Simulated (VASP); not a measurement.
# ScBC (P6_3/mmc) in VASP: single point with PBEsol+D4

Aim: the single point of ScBC with PBEsol+D4.

Program: VASP 6.6.1. These are calculated values, not measurements. Logs are shortened: lines on timing, memory, paths and dates and some standing lists are left out, and cuts for length are marked.

**1. The cell of the first run**

It takes space group P6_3/mmc (No. 194, hexagonal). The conventional cell has a = 2.888 Å, b = 2.888 Å, c = 7.102 Å, α = 90.00°, β = 90.00°, γ = 120.00°. Sc (site symmetry -3m) has 6 B at 2.44 Å and 6 C at 2.44 Å and 6 Sc at 2.89 Å within 3.2 Å. Within 2.2 Å of B (site symmetry -6m2) lie 3 C at 1.67 Å. Within 2.2 Å of C (site symmetry -6m2) lie 3 B at 1.67 Å.

**2. Single point, PBEsol+D4**

INCAR reads:

```
PREC     = Accurate       # precision mode
ENCUT    = 1300           # plane-wave cutoff, eV
EDIFF    = 1E-6           # SCF threshold, eV
ISMEAR   = 1              # smearing method
SIGMA    = 0.05           # smearing width, eV
LREAL    = F              # projectors in reciprocal space
LASPH    = T              # aspherical terms in the spheres
NELM     = 120            # most SCF steps
ALGO     = Normal         # electronic algorithm
ISIF     = 2              # what is computed and relaxed
LWAVE    = F              # write WAVECAR
LCHARG   = F              # write CHGCAR
GGA      = PS             # functional
IVDW     = 13             # dispersion correction
NBANDS   = 27             # bands
GGA_COMPAT= F
```

KPOINTS reads:

```
regular mesh
0
Gamma
  10 10 4
```

POSCAR reads:

```
ScBC
1.0
    2.8877379837      0.0000000029      0.0000000000
   -1.4438689943      2.5008544519      0.0000000000
    0.0000000000      0.0000000000      7.1018772906
Sc B C
2 2 2
Direct
    0.0000000000      0.0000000000      0.0000000000
    0.0000000000      0.0000000000      0.5000000000
    0.6666666667      0.3333333333      0.2500000000
    0.3333333333      0.6666666667      0.7500000000
    0.6666666667      0.3333333333      0.7500000000
    0.3333333333      0.6666666667      0.2500000000
```

Potentials or basis: VASP PAW PBE potentials, release 64 (Sc_sv, B_h, C_h).

Launch:

```bash
> cat potpaw_PBE.64/Sc_sv/POTCAR potpaw_PBE.64/B_h/POTCAR potpaw_PBE.64/C_h/POTCAR > POTCAR
> mpirun -np 1 vasp_std > vasp.out
```

OUTCAR:

```text
PREC = Accurate
   ENCUT = 1300
   EDIFF = 1E-6
   ISMEAR = 1
   LREAL = F
   LASPH = T
   NELM = 120
   ISIF = 2
   GGA = PS
   IVDW = 13

 ion  position               nearest neighbor table
   1  0.000  0.000  0.000-   5 2.44   6 2.44   6 2.44   5 2.44   5 2.44   6 2.44
   2  0.000  0.000  0.500-   5 2.44   6 2.44   6 2.44   5 2.44   5 2.44   6 2.44
   3  0.667  0.333  0.250-
   4  0.333  0.667  0.750-
   5  0.667  0.333  0.750-   1 2.44   2 2.44   1 2.44   2 2.44   1 2.44   2 2.44
   6  0.333  0.667  0.250-   1 2.44   2 2.44   1 2.44   2 2.44   1 2.44   2 2.44

  LATTYP: Found a hexagonal cell.
 ALAT       =     2.8877379837
 C/A-ratio  =     2.4593219089

  Lattice vectors:

 A1 = (   2.8877379837,   0.0000000029,   0.0000000000)
 A2 = (  -1.4438689943,   2.5008544519,   0.0000000000)
 A3 = (   0.0000000000,   0.0000000000,   7.1018772906)

Analysis of symmetry for initial positions (statically):
=====================================================================
 Subroutine PRICEL returns:
 Original cell was already a primitive cell.

 Routine SETGRP: Setting up the symmetry group for a
 hexagonal supercell.

 Subroutine GETGRP returns: Found 24 space group operations
 (whereof 12 operations were pure point group operations)
 out of a pool of 24 trial point group operations.

The static configuration has the point symmetry D_3d.
 The point group associated with its full space group is D_6h.

Analysis of symmetry for dynamics (positions and initial velocities):
=====================================================================
 Subroutine PRICEL returns:
 Original cell was already a primitive cell.

 Routine SETGRP: Setting up the symmetry group for a
 hexagonal supercell.

 Subroutine GETGRP returns: Found 24 space group operations
 (whereof 12 operations were pure point group operations)
 out of a pool of 24 trial point group operations.

The dynamic configuration has the point symmetry D_3d.
 The point group associated with its full space group is D_6h.

 Subroutine INISYM returns: Found 24 space group operations
 (whereof 12 operations are pure point group operations),
 and found     1 'primitive' translations

----------------------------------------------------------------------------------------

                                     Primitive cell

  volume of cell :      51.2884

  direct lattice vectors                    reciprocal lattice vectors
     2.887737984  0.000000003  0.000000000     0.346291805  0.199931667  0.000000000
    -1.443868994  2.500854452  0.000000000    -0.000000000  0.399863334  0.000000000
     0.000000000  0.000000000  7.101877291     0.000000000  0.000000000  0.140807840

  length of vectors
     2.887737984  2.887737984  7.101877291     0.399863334  0.399863334  0.140807840

  position of ions in fractional coordinates (direct lattice)
     0.000000000  0.000000000  0.000000000
     0.000000000  0.000000000  0.500000000
     0.666666667  0.333333333  0.250000000
     0.333333333  0.666666667  0.750000000
     0.666666667  0.333333333  0.750000000
     0.333333333  0.666666667  0.250000000

  ion indices of the primitive-cell ions
   primitive index   ion index
                 1           1
                 2           2
                 3           3
                 4           4
                 5           5
                 6           6

----------------------------------------------------------------------------------------

 KPOINTS: regular mesh

Automatic generation of k-mesh.
 Grid dimensions read from file:
 generate k-points for:   10   10    4

 Generating k-lattice:

  Cartesian coordinates                     Fractional coordinates (reciprocal lattice)
     0.034629181  0.019993167  0.000000000     0.100000000  0.000000000  0.000000000
    -0.000000000  0.039986333  0.000000000    -0.000000000  0.100000000  0.000000000
     0.000000000  0.000000000  0.035201960     0.000000000  0.000000000  0.250000000

  Length of vectors
     0.039986333  0.039986333  0.035201960

  Shift w.r.t. Gamma in fractional coordinates (k-lattice)
     0.000000000  0.000000000  0.000000000

 Subroutine IBZKPT returns following result:
 ===========================================

 Found     42 irreducible k-points:

 Following reciprocal coordinates:
            Coordinates               Weight
  0.000000  0.000000  0.000000      1.000000
  0.100000  0.000000  0.000000      6.000000
  0.200000  0.000000  0.000000      6.000000
  0.300000 -0.000000  0.000000      6.000000
  0.400000  0.000000  0.000000      6.000000
  0.500000 -0.000000  0.000000      3.000000
[... 16 lines left out ...]
  0.300000  0.100000  0.250000     24.000000
  0.400000  0.100000  0.250000     24.000000
 [... further k-points ...]
   k-points           NKPTS =     42   k-points in BZ     NKDIM =     42   number of bands    NBANDS=     27
   number of dos      NEDOS =    301   number of ions     NIONS =      6
   total plane-waves  NPLWV = 108864
   dimension x,y,z NGX =    36 NGY =   36 NGZ =   84
   dimension x,y,z NGXF=    72 NGYF=   72 NGZF=  168
   ions per type =               2   2   2
   NGX,Y,Z   is equivalent  to a cutoff of  20.73, 20.73, 19.66 a.u.
   NGXF,Y,Z  is equivalent  to a cutoff of  41.45, 41.45, 39.33 a.u.
 SYSTEM =  unknown system
   PREC   = accura    normal or accurate (medium, high low for compatibility)
   ISTART =      0    job   : 0-new  1-cont  2-samecut
   ICHARG =      2    charge: 1-file 2-atom 10-const
   ISPIN  =      1    spin polarized calculation?
   LNONCOLLINEAR =      F non collinear calculations
   LSORBIT =      F    spin-orbit coupling
   LASPH  =      T    aspherical Exc in radial PAW
   ENCUT  = 1300.0 eV  95.55 Ry    9.77 a.u.   8.49  8.49 20.88*2*pi/ulx,y,z
   NELM   =    120;   NELMIN=  2; NELMDL= -5     # of ELM steps
   EDIFF  = 0.1E-05   stopping-criterion for ELM
   LREAL  =      F    real-space projection
   EDIFFG = 0.1E-04   stopping-criterion for IOM
   NSW    =      0    number of steps for IOM
   IBRION =     -1    ionic relax: 0-MD 1-quasi-New 2-CG
   NFREE  =      0    steps in history (QN), initial steepest desc. (CG)
   ISIF   =      2    stress and relaxation
   ISYM   =      2    0-nonsym 1-usesym 2-fastsym
   POTIM  = 0.5000    time-step for ionic-motion
   TEBEG  =    0.0;   TEEND  =   0.0 temperature during run
   PSTRESS=    0.0 pullay stress
   NELECT =      36.0000    total number of electrons
   NUPDOWN=      -1.0000    fix difference up-down
   EMIN   =  10.00;   EMAX   =-10.00  energy-range for DOS
   EFERMI =   0.00;   METHOD = LEGACY
   ISMEAR =     1;   SIGMA  =   0.05  broadening in eV -4-tet -1-fermi 0-gaus
   EFERMI_NEDOS =   21; number of points for ismear=-14 and -15
   IALGO  =     38    algorithm
   IMIX   =      4    mixing-type and parameters
     AMIX     =   0.40;   BMIX     =  1.00
     AMIX_MAG =   1.60;   BMIX_MAG =  1.00
  volume/ion in A,a.u.               =       8.55        57.69
  Fermi-wavevector in a.u.,A,eV,Ry     =   1.454909  2.749380 28.800277  2.116761
  Thomas-Fermi vector in A             =   2.572005
   LORBIT       =      0    0 simple, 1 ext, 2 COOP (PROOUT), +10 PAW based schemes
   GGA     = PS    functional components
   LHFCALC =     F    Hartree Fock is set to
   AEXX    =    0.0000 exact exchange contribution
   IVDW    =    13    specifies the selected vdW correction
   LEPSILON=     F    determine dielectric tensor
   LRPA    =     F    only Hartree local field effects (RPA)
 non-spin polarized calculation
 Methfessel and Paxton  Order N= 1 SIGMA  =   0.05
  energy-cutoff  :     1300.00
  volume of cell :       51.29
 maximum number of plane-waves:      5531
 NGX is ok and might be reduce to    36
   NGX = 17   NGY = 17   NGZ = 41

 number of electron      36.0000000 magnetization

 Free energy of the ion-electron system (eV)
  ---------------------------------------------------
  ext. energy  EPLUGINS =         0.00000000
  ---------------------------------------------------
  free energy    TOTEN  =       -50.81844452 eV

  energy without entropy =      -50.81794720  energy(sigma->0) =      -50.81827875

 E-fermi :   9.8565     XC(G=0): -12.9856

 val. band max:        9.8361912143   @ k =   0.3000   0.2000   0.0000
 cond. band min:       9.8617541115   @ k =   0.1000   0.1000   0.2500
 fundamental gap:      0.0255628972
 Fermi energy:         9.8564745482

 k-point     1 :       0.0000    0.0000    0.0000
  band No.  band energies     occupation
      1     -38.9475      2.00000
      2     -38.9333      2.00000
      3     -18.2785      2.00000
      4     -17.9648      2.00000
      5     -17.1770      2.00000
      6     -17.1770      2.00000
[... 19 lines left out ...]
     26      13.4459      0.00000
     27      14.9269      0.00000

 k-point     2 :       0.1000    0.0000    0.0000
  band No.  band energies     occupation
      1     -38.9294      2.00000
      2     -38.9154      2.00000
      3     -18.2455      2.00000
      4     -17.9423      2.00000
      5     -17.2930      2.00000
      6     -17.2738      2.00000
[... 19 lines left out ...]
     26      13.5095      0.00000
     27      14.7486      0.00000

 k-point     3 :       0.2000    0.0000    0.0000
  band No.  band energies     occupation
      1     -38.8816      2.00000
      2     -38.8682      2.00000
      3     -18.1580      2.00000
      4     -17.8829      2.00000
      5     -17.5865      2.00000
      6     -17.5534      2.00000
[... 594 lines left out ...]
      1     -38.7863      2.00000
      2     -38.7778      2.00000
      3     -18.0640      2.00000
      4     -18.0292      2.00000
      5     -17.9518      2.00000
      6     -17.7989      2.00000
[... 19 lines left out ...]
     26      14.8812      0.00000
     27      15.1543      0.00000

 k-point    24 :       0.4000    0.1000    0.2500
  band No.  band energies     occupation
      1     -38.7524      2.00000
      2     -38.7442      2.00000
      3     -18.2325      2.00000
      4     -18.1927      2.00000
      5     -17.8938      2.00000
      6     -17.7541      2.00000
[... 19 lines left out ...]
     26      15.1506      0.00000
     27      15.2513      0.00000

 [... further k-points ...]

------------------------ aborting loop because EDIFF is reached ----------------------------------------

  DFT-D4 for vdW energy calculation

  Edisp (eV):   -1.28138

  FORCE on cell =-STRESS in cart. coord.  units (eV):
  Direction    XX          YY          ZZ          XY          YZ          ZX
  --------------------------------------------------------------------------------------
  -------------------------------------------------------------------------------------
  Total       0.54634     0.54634     0.68656     0.00000     0.00000    -0.00000
  in kB      17.06681    17.06681    21.44722     0.00000     0.00000    -0.00000
  external pressure =       18.53 kB  Pullay stress =        0.00 kB

 VOLUME and BASIS-vectors are now :
 -----------------------------------------------------------------------------
  energy-cutoff  :     1300.00
  volume of cell :       51.29
      direct lattice vectors                 reciprocal lattice vectors
     2.887737984  0.000000003  0.000000000     0.346291805  0.199931667  0.000000000
    -1.443868994  2.500854452  0.000000000    -0.000000000  0.399863334  0.000000000
     0.000000000  0.000000000  7.101877291     0.000000000  0.000000000  0.140807840

 POSITION                                       TOTAL-FORCE (eV/Angst)
 -----------------------------------------------------------------------------------
      0.00000      0.00000      0.00000         0.000000     -0.000000     -0.000000
      0.00000      0.00000      3.55094         0.000000     -0.000000     -0.000000
      1.44387      0.83362      1.77547        -0.000000      0.000000     -0.000000
     -0.00000      1.66724      5.32641         0.000000      0.000000     -0.000000
      1.44387      0.83362      5.32641         0.000000      0.000000      0.000000
     -0.00000      1.66724      1.77547        -0.000000     -0.000000      0.000000
 -----------------------------------------------------------------------------------
    total drift:                               -0.000000      0.000000      0.000000

  FREE ENERGIE OF THE ION-ELECTRON SYSTEM (eV)
  ---------------------------------------------------
  free  energy   TOTEN  =       -52.0998291642 eV

  energy  without entropy=      -52.0993318473  energy(sigma->0) =      -52.09966339
```

It took 2.5 min on 1 thread of Intel Xeon Platinum 8488C (Sapphire Rapids), shared host; peak memory 0.46 GiB.

Results:

```yaml
Free_energy: -52.0998 eV
Pressure: 1.9 GPa
Band_gap_on_the_k_mesh: zero (bands 18 and 19 overlap by 0.94 eV)
Dispersion_energy_per_atom: -0.214 eV
```

Caveat: the PAW data sets were made with another functional, which shifts forces and pressure a little.

The gap in the log of VASP goes by the Fermi energy; the results here count the filled bands.